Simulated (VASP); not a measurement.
# ZnPt3 (Pm-3m) in VASP: notebook

Runs on ZnPt3. Level: r2SCAN. Tasks: single point.

Everything below comes from runs of VASP 6.6.1. Logs are shortened: lines on timing, memory, paths and dates and some standing lists are left out, and cuts for length are marked.

## Step 1: The cell of the first run

It takes space group Pm-3m (No. 221, cubic). Conventional cell: a = 3.895 Å, b = 3.895 Å, c = 3.895 Å, α = 90.00°, β = 90.00°, γ = 90.00°. Zn (site symmetry m-3m) has 12 Pt at 2.75 Å within 3.6 Å. Pt (site symmetry 4/mmm) has 4 Zn at 2.75 Å and 8 Pt at 2.75 Å within 3.6 Å.

## Step 2: Single point, r2SCAN

The input, POSCAR:

```
ZnPt3
1.0
    3.8951207423      0.0000000000      0.0000000000
    0.0000000000      3.8951207423      0.0000000000
    0.0000000000      0.0000000000      3.8951207423
Zn Pt
1 3
Direct
    0.0000000000      0.0000000000      0.0000000000
    0.0000000000      0.5000000000      0.5000000000
    0.5000000000      0.0000000000      0.5000000000
    0.5000000000      0.5000000000      0.0000000000
```

The input, INCAR.step1:

```
SYSTEM = ZnPt3
PREC = Accurate
ENCUT = 520
ISMEAR = 0
SIGMA = 0.1
LREAL = .False.
LASPH = .True.
NELM = 100
NBANDS = 29
GGA = PE
ALGO = Normal
EDIFF = 1E-4
LWAVE = .True.
LCHARG = .False.
```

The input, INCAR.step2:

```
SYSTEM = ZnPt3
PREC = Accurate
ENCUT = 520
EDIFF = 1E-7
ISMEAR = 0
SIGMA = 0.1
LREAL = .False.
LASPH = .True.
NELM = 100
ALGO = Normal
ISIF = 2
LWAVE = .False.
LCHARG = .True.
METAGGA = R2SCAN
LMIXTAU = .True.
LELF = .True.
LVHAR = .True.
NBANDS = 29
ISTART = 1
```

The input, KPOINTS:

```
Automatic mesh
0
Gamma
  12 12 12
  0 0 0
```

Potentials or basis: VASP PAW PBE potentials, release 64 (Zn, Pt).

Run with:

```console
$ cat potpaw_PBE.64/Zn/POTCAR potpaw_PBE.64/Pt/POTCAR > POTCAR
$ cp INCAR.step1 INCAR
$ mpirun -np 1 vasp_std > vasp.out
$ cp INCAR.step2 INCAR
$ mpirun -np 1 vasp_std > vasp.out
```

OUTCAR:

```text
SYSTEM = ZnPt3
   PREC = Accurate
   ENCUT = 520
   EDIFF = 1E-7
   ISMEAR = 0
   LREAL = .False.
   LASPH = .True.
   NELM = 100
   ISIF = 2
   METAGGA = R2SCAN
   ISTART = 1

 ion  position               nearest neighbor table
   1  0.000  0.000  0.000-   2 2.75   3 2.75   4 2.75   2 2.75   3 2.75   2 2.75   4 2.75   2 2.75
                             3 2.75   4 2.75   3 2.75   4 2.75
   2  0.000  0.500  0.500-   1 2.75   3 2.75   4 2.75   1 2.75   4 2.75   1 2.75   3 2.75   1 2.75
                             3 2.75   4 2.75   4 2.75   3 2.75
   3  0.500  0.000  0.500-   1 2.75   2 2.75   4 2.75   1 2.75   4 2.75   2 2.75   4 2.75   4 2.75
                             1 2.75   2 2.75   1 2.75   2 2.75
   4  0.500  0.500  0.000-   1 2.75   2 2.75   3 2.75   2 2.75   3 2.75   1 2.75   3 2.75   3 2.75
                             1 2.75   2 2.75   2 2.75   1 2.75

  LATTYP: Found a simple cubic cell.
 ALAT       =     3.8951207423

  Lattice vectors:

 A1 = (   3.8951207423,   0.0000000000,   0.0000000000)
 A2 = (   0.0000000000,   3.8951207423,   0.0000000000)
 A3 = (   0.0000000000,   0.0000000000,   3.8951207423)

Analysis of symmetry for initial positions (statically):
=====================================================================
 Subroutine PRICEL returns:
 Original cell was already a primitive cell.

 Routine SETGRP: Setting up the symmetry group for a
 simple cubic supercell.

 Subroutine GETGRP returns: Found 48 space group operations
 (whereof 48 operations were pure point group operations)
 out of a pool of 48 trial point group operations.

The static configuration has the point symmetry O_h .

Analysis of symmetry for dynamics (positions and initial velocities):
=====================================================================
 Subroutine PRICEL returns:
 Original cell was already a primitive cell.

 Routine SETGRP: Setting up the symmetry group for a
 simple cubic supercell.

 Subroutine GETGRP returns: Found 48 space group operations
 (whereof 48 operations were pure point group operations)
 out of a pool of 48 trial point group operations.

The dynamic configuration has the point symmetry O_h .

 Subroutine INISYM returns: Found 48 space group operations
 (whereof 48 operations are pure point group operations),
 and found     1 'primitive' translations

----------------------------------------------------------------------------------------

                                     Primitive cell

  volume of cell :      59.0966

  direct lattice vectors                    reciprocal lattice vectors
     3.895120742  0.000000000  0.000000000     0.256731451  0.000000000  0.000000000
     0.000000000  3.895120742  0.000000000     0.000000000  0.256731451  0.000000000
     0.000000000  0.000000000  3.895120742     0.000000000  0.000000000  0.256731451

  length of vectors
     3.895120742  3.895120742  3.895120742     0.256731451  0.256731451  0.256731451

  position of ions in fractional coordinates (direct lattice)
     0.000000000  0.000000000  0.000000000
     0.000000000  0.500000000  0.500000000
     0.500000000  0.000000000  0.500000000
     0.500000000  0.500000000  0.000000000

  ion indices of the primitive-cell ions
   primitive index   ion index
                 1           1
                 2           2
                 3           3
                 4           4

----------------------------------------------------------------------------------------

 KPOINTS: Automatic mesh

Automatic generation of k-mesh.
 Grid dimensions read from file:
 generate k-points for:   12   12   12

 Generating k-lattice:

  Cartesian coordinates                     Fractional coordinates (reciprocal lattice)
     0.021394288  0.000000000  0.000000000     0.083333333  0.000000000  0.000000000
     0.000000000  0.021394288  0.000000000     0.000000000  0.083333333  0.000000000
     0.000000000  0.000000000  0.021394288     0.000000000  0.000000000  0.083333333

  Length of vectors
     0.021394288  0.021394288  0.021394288

  Shift w.r.t. Gamma in fractional coordinates (k-lattice)
     0.000000000  0.000000000  0.000000000

 Subroutine IBZKPT returns following result:
 ===========================================

 Found     84 irreducible k-points:

 Following reciprocal coordinates:
            Coordinates               Weight
  0.000000  0.000000  0.000000      1.000000
  0.083333  0.000000  0.000000      6.000000
  0.166667  0.000000  0.000000      6.000000
  0.250000  0.000000  0.000000      6.000000
  0.333333  0.000000  0.000000      6.000000
  0.416667  0.000000  0.000000      6.000000
[... 16 lines left out ...]
  0.333333  0.333333  0.000000     12.000000
  0.416667  0.333333  0.000000     24.000000
 [... further k-points ...]
   k-points           NKPTS =     84   k-points in BZ     NKDIM =     84   number of bands    NBANDS=     29
   number of dos      NEDOS =    301   number of ions     NIONS =      4
   total plane-waves  NPLWV =  27000
   dimension x,y,z NGX =    30 NGY =   30 NGZ =   30
   dimension x,y,z NGXF=    60 NGYF=   60 NGZF=   60
   ions per type =               1   3
   NGX,Y,Z   is equivalent  to a cutoff of  12.80, 12.80, 12.80 a.u.
   NGXF,Y,Z  is equivalent  to a cutoff of  25.61, 25.61, 25.61 a.u.
 SYSTEM =  ZnPt3
   PREC   = accura    normal or accurate (medium, high low for compatibility)
   ISTART =      1    job   : 0-new  1-cont  2-samecut
   ICHARG =      0    charge: 1-file 2-atom 10-const
   ISPIN  =      1    spin polarized calculation?
   LNONCOLLINEAR =      F non collinear calculations
   LSORBIT =      F    spin-orbit coupling
   LASPH  =      T    aspherical Exc in radial PAW
   ENCUT  =  520.0 eV  38.22 Ry    6.18 a.u.   7.24  7.24  7.24*2*pi/ulx,y,z
   NELM   =    100;   NELMIN=  2; NELMDL=  0     # of ELM steps
   EDIFF  = 0.1E-06   stopping-criterion for ELM
   LREAL  =      F    real-space projection
   EDIFFG = 0.1E-05   stopping-criterion for IOM
   NSW    =      0    number of steps for IOM
   IBRION =     -1    ionic relax: 0-MD 1-quasi-New 2-CG
   NFREE  =      0    steps in history (QN), initial steepest desc. (CG)
   ISIF   =      2    stress and relaxation
   ISYM   =      2    0-nonsym 1-usesym 2-fastsym
   POTIM  = 0.5000    time-step for ionic-motion
   TEBEG  =    0.0;   TEEND  =   0.0 temperature during run
   PSTRESS=    0.0 pullay stress
   NELECT =      42.0000    total number of electrons
   NUPDOWN=      -1.0000    fix difference up-down
   EMIN   =  10.00;   EMAX   =-10.00  energy-range for DOS
   EFERMI =   0.00;   METHOD = LEGACY
   ISMEAR =     0;   SIGMA  =   0.10  broadening in eV -4-tet -1-fermi 0-gaus
   EFERMI_NEDOS =   21; number of points for ismear=-14 and -15
   IALGO  =     38    algorithm
   IMIX   =      4    mixing-type and parameters
     AMIX     =   0.40;   BMIX     =  1.00
     AMIX_MAG =   1.60;   BMIX_MAG =  1.00
  volume/ion in A,a.u.               =      14.77        99.70
  Fermi-wavevector in a.u.,A,eV,Ry     =   1.460956  2.760806 29.040154  2.134391
  Thomas-Fermi vector in A             =   2.577344
   LORBIT       =      0    0 simple, 1 ext, 2 COOP (PROOUT), +10 PAW based schemes
   METAGGA = R2SCAN    functional components
   LHFCALC =     F    Hartree Fock is set to
   AEXX    =    0.0000 exact exchange contribution
   IVDW    =     0    specifies the selected vdW correction
   LEPSILON=     F    determine dielectric tensor
   LRPA    =     F    only Hartree local field effects (RPA)
 non-spin polarized calculation
 Gauss-broadening in eV      SIGMA  =   0.10
  energy-cutoff  :      520.00
  volume of cell :       59.10
 maximum number of plane-waves:      1622
 NGX is ok and might be reduce to    30
   NGX = 15   NGY = 15   NGZ = 15

 number of electron      41.9999964 magnetization

 Free energy of the ion-electron system (eV)
  ---------------------------------------------------
  ext. energy  EPLUGINS =         0.00000000
  ---------------------------------------------------
  free energy    TOTEN  =      -164.86231936 eV

  energy without entropy =     -164.84495937  energy(sigma->0) =     -164.85363937

 E-fermi :   9.0056     XC(G=0): -14.2717

 val. band max:        9.0051415059   @ k =   0.3333   0.1667   0.1667
 cond. band min:       9.0156384397   @ k =   0.3333   0.2500   0.0000
 fundamental gap:      0.0104969338
 Fermi energy:         9.0055870492

 k-point     1 :       0.0000    0.0000    0.0000
  band No.  band energies     occupation
      1      -1.4468      2.00000
      2       1.2774      2.00000
      3       1.2774      2.00000
      4       1.4982      2.00000
      5       1.4982      2.00000
      6       1.4982      2.00000
[... 21 lines left out ...]
     28      19.5809      0.00000
     29      19.5809      0.00000

 k-point     2 :       0.0833    0.0000    0.0000
  band No.  band energies     occupation
      1      -1.3540      2.00000
      2       1.3015      2.00000
      3       1.3090      2.00000
      4       1.5139      2.00000
      5       1.5233      2.00000
      6       1.5233      2.00000
[... 21 lines left out ...]
     28      19.6512      0.00000
     29      19.6512      0.00000

 k-point     3 :       0.1667    0.0000    0.0000
  band No.  band energies     occupation
      1      -1.0796      2.00000
      2       1.3669      2.00000
      3       1.3945      2.00000
      4       1.5575      2.00000
      5       1.5945      2.00000
      6       1.5945      2.00000
[... 21 lines left out ...]
     28      19.6731      0.00000
     29      19.6731      0.00000

 k-point     4 :       0.2500    0.0000    0.0000
  band No.  band energies     occupation
      1      -0.6362      2.00000
      2       1.4543      2.00000
      3       1.5092      2.00000
      4       1.6197      2.00000
      5       1.6984      2.00000
      6       1.6984      2.00000
[... 21 lines left out ...]
     28      19.2848      0.00000
     29      19.8667      0.00000

 k-point     5 :       0.3333    0.0000    0.0000
  band No.  band energies     occupation
      1      -0.0509      2.00000
      2       1.5287      2.00000
      3       1.6206      2.00000
      4       1.6850      2.00000
      5       1.8119      2.00000
      6       1.8119      2.00000
[... 21 lines left out ...]
     28      18.4940      0.00000
     29      19.5379      0.00000
[... 510 lines left out ...]
     28      19.0982      0.00000
     29      21.0282      0.00000

 k-point    22 :       0.5000    0.2500    0.0000
  band No.  band energies     occupation
      1       1.5890      2.00000
      2       1.6644      2.00000
      3       1.8341      2.00000
      4       1.8461      2.00000
      5       1.9313      2.00000
      6       2.1298      2.00000
[... 21 lines left out ...]
     28      19.0930      0.00000
     29      21.3675      0.00000

 k-point    23 :       0.3333    0.3333    0.0000
  band No.  band energies     occupation
      1       1.0656      2.00000
      2       1.7297      2.00000
      3       1.8408      2.00000
      4       1.8846      2.00000
      5       1.8963      2.00000
      6       1.9493      2.00000
[... 21 lines left out ...]
     28      19.9845      0.00000
     29      20.6000      0.00000

 k-point    24 :       0.4167    0.3333    0.0000
  band No.  band energies     occupation
      1       1.4962      2.00000
      2       1.8006      2.00000
      3       1.8702      2.00000
      4       1.9152      2.00000
      5       1.9445      2.00000
      6       2.0748      2.00000
[... 21 lines left out ...]
     28      19.6821      0.00000
     29      20.4526      0.00000

 [... further k-points ...]

------------------------ aborting loop because EDIFF is reached ----------------------------------------

  FORCE on cell =-STRESS in cart. coord.  units (eV):
  Direction    XX          YY          ZZ          XY          YZ          ZX
  --------------------------------------------------------------------------------------
  -------------------------------------------------------------------------------------
  Total        0.2632825      0.2632825      0.2632825      0.0000000     -0.0000000      0.0000000
  in kB        7.1378896      7.1378896      7.1378896      0.0000000     -0.0000000      0.0000000
  external PRESSURE =       7.1378896 kB  Pullay stress =       0.0000000 kB

 VOLUME and BASIS-vectors are now :
 -----------------------------------------------------------------------------
  energy-cutoff  :      520.00
  volume of cell :       59.10
      direct lattice vectors                 reciprocal lattice vectors
     3.895120742  0.000000000  0.000000000     0.256731451  0.000000000  0.000000000
     0.000000000  3.895120742  0.000000000     0.000000000  0.256731451  0.000000000
     0.000000000  0.000000000  3.895120742     0.000000000  0.000000000  0.256731451

 POSITION                                       TOTAL-FORCE (eV/Angst)
 -----------------------------------------------------------------------------------
      0.00000      0.00000      0.00000         0.000000      0.000000      0.000000
      0.00000      1.94756      1.94756         0.000000      0.000000      0.000000
      1.94756      0.00000      1.94756         0.000000      0.000000      0.000000
      1.94756      1.94756      0.00000         0.000000      0.000000      0.000000
 -----------------------------------------------------------------------------------
    total drift:                                0.000000      0.000000     -0.000000

  FREE ENERGIE OF THE ION-ELECTRON SYSTEM (eV)
  ---------------------------------------------------
  free  energy   TOTEN  =      -164.8623193620 eV

  energy  without entropy=     -164.8449593727  energy(sigma->0) =     -164.85363937
```

Run time: 5.4 min. Hardware: 1 thread of AMD EPYC 9R45 (Zen 5), shared host; peak memory 0.23 GiB.

What came out:

- Free energy: -164.8623 eV
- Pressure: 0.7 GPa
- Band gap on the k mesh: zero (bands 21 and 22 overlap by 1.21 eV)

Caveat: the PAW data sets were made with another functional, which shifts forces and pressure a little; spin-orbit coupling is left out, which moves the levels of the heavy elements.

## Step 3: Single point, r2SCAN

POSCAR is that of step 2.

The input, INCAR.step1:

```
  PREC = Accurate
  ENCUT = 520
  ISMEAR = -5
  SIGMA = 0.1
  LREAL = F
  LASPH = T
  NELM = 100
  LMAXMIX = 4
  NBANDS = 29
  GGA = PE
  ALGO = Normal
  EDIFF = 1E-4
  LWAVE = T
  LCHARG = F
```

The input, INCAR.step2:

```
  PREC = Accurate
  ENCUT = 520
  EDIFF = 1E-7
  ISMEAR = 0
  SIGMA = 0.1
  LREAL = F
  LASPH = T
  NELM = 100
  ALGO = Normal
  ISIF = 2
  LWAVE = F
  LCHARG = F
  LMAXMIX = 4
  METAGGA = R2SCAN
  LMIXTAU = T
  LORBIT = 10
  NBANDS = 29
  ISTART = 1
```

The input, KPOINTS:

```
regular mesh
0
Gamma
  12 12 12
```

Potentials or basis: VASP PAW PBE potentials, release 64 (Zn, Pt).

Run with:

```console
$ cat potpaw_PBE.64/Zn/POTCAR potpaw_PBE.64/Pt/POTCAR > POTCAR
$ cp INCAR.step1 INCAR
$ mpirun -np 1 vasp_std > vasp.out
$ cp INCAR.step2 INCAR
$ mpirun -np 1 vasp_std > vasp.out
```

It took 5.1 min on 1 thread of AMD EPYC 9R45 (Zen 5), shared host; peak memory 0.23 GiB.

The run converged. Its results:

```
Free energy                                           : -164.8623 eV
Pressure                                              : 0.7 GPa
Band gap on the k mesh                                : zero (bands 21 and 22 overlap by 1.21 eV)
Valence electrons inside the program's atomic spheres : Zn 10.78; Pt 9.33
```

Levels at points of the mesh, in eV from the Fermi level:
```tsv
k point	band 17	band 18	band 19	band 20	band 21	band 22	band 23	band 24	band 25	band 26
(0.00, 0.00, 0.00)	-0.85	0.25	0.79	0.79	0.79	1.29	1.29	1.29	7.38	8.51
(0.50, 0.00, 0.00)	-2.43	-2.03	-2.03	-1.85	-0.74	0.79	5.53	7.33	7.33	7.39
(0.50, 0.50, 0.00)	-2.55	-2.50	-1.61	-1.47	-1.46	0.12	2.08	2.08	8.65	10.84
(0.50, 0.50, 0.50)	-1.40	-1.06	-1.06	-1.06	-0.14	0.30	0.30	0.30	4.73	5.30
```

Caveat: the PAW data sets were made with another functional, which shifts forces and pressure a little; spin-orbit coupling is left out, which moves the levels of the heavy elements.

## Step 4: Single point, r2SCAN (13.89 Å³/atom)

This run uses another cell than the first one, of 13.89 Å³/atom.

The input, POSCAR:

```
ZnPt3
1.0
    3.8156061710      0.0000000000      0.0000000000
    0.0000000000      3.8156061710      0.0000000000
    0.0000000000      0.0000000000      3.8156061710
Zn Pt
1 3
Direct
    0.0000000000      0.0000000000      0.0000000000
    0.0000000000      0.5000000000      0.5000000000
    0.5000000000      0.0000000000      0.5000000000
    0.5000000000      0.5000000000      0.0000000000
```

The input, INCAR.step1:

```
ALGO = Normal
EDIFF = 1E-4
ENCUT = 520
GGA = PE
ISMEAR = 0
LASPH = T
LCHARG = F
LREAL = F
LWAVE = T
NBANDS = 29
NELM = 100
PREC = Accurate
SIGMA = 0.1
```

The input, INCAR.step2:

```
ALGO = Normal
EDIFF = 1E-7
ENCUT = 520
ISIF = 2
ISMEAR = 0
ISTART = 1
LASPH = T
LCHARG = F
LMIXTAU = T
LREAL = F
LWAVE = F
METAGGA = R2SCAN
NBANDS = 29
NELM = 100
PREC = Accurate
SIGMA = 0.1
```

The input, KPOINTS:

```
k-points
0
Gamma
  12 12 12
```

Run with:

```console
$ cat potpaw_PBE.64/Zn/POTCAR potpaw_PBE.64/Pt/POTCAR > POTCAR
$ cp INCAR.step1 INCAR
$ mpirun -np 1 vasp_std > vasp.out
$ cp INCAR.step2 INCAR
$ mpirun -np 1 vasp_std > vasp.out
```

Run time: 3.9 min. Hardware: 1 thread of AMD EPYC 9R45 (Zen 5), shared host; peak memory 0.22 GiB.

Results (log left out):

* Free energy: -164.6647 eV
* Pressure: 18.3 GPa
* Band gap on the k mesh: zero (bands 21 and 22 overlap by 1.36 eV)

Levels at points of the mesh, in eV from the Fermi level:
```
           k point  band 18  band 19  band 20  band 21  band 22  band 23  band 24  band 25
(0.00, 0.00, 0.00)     0.31     0.90     0.90     0.90     1.17     1.17     1.17     8.00
(0.50, 0.00, 0.00)    -2.23    -2.23    -2.02    -0.78     0.91     5.84     7.61     7.61
(0.50, 0.50, 0.00)    -2.74    -1.77    -1.59    -1.54     0.11     2.28     2.28     8.97
(0.50, 0.50, 0.50)    -1.34    -1.34    -1.34    -0.34     0.36     0.36     0.36     5.16
```

Caveat: the cell stands under pressure; the PAW data sets were made with another functional, which shifts forces and pressure a little; spin-orbit coupling is left out, which moves the levels of the heavy elements.
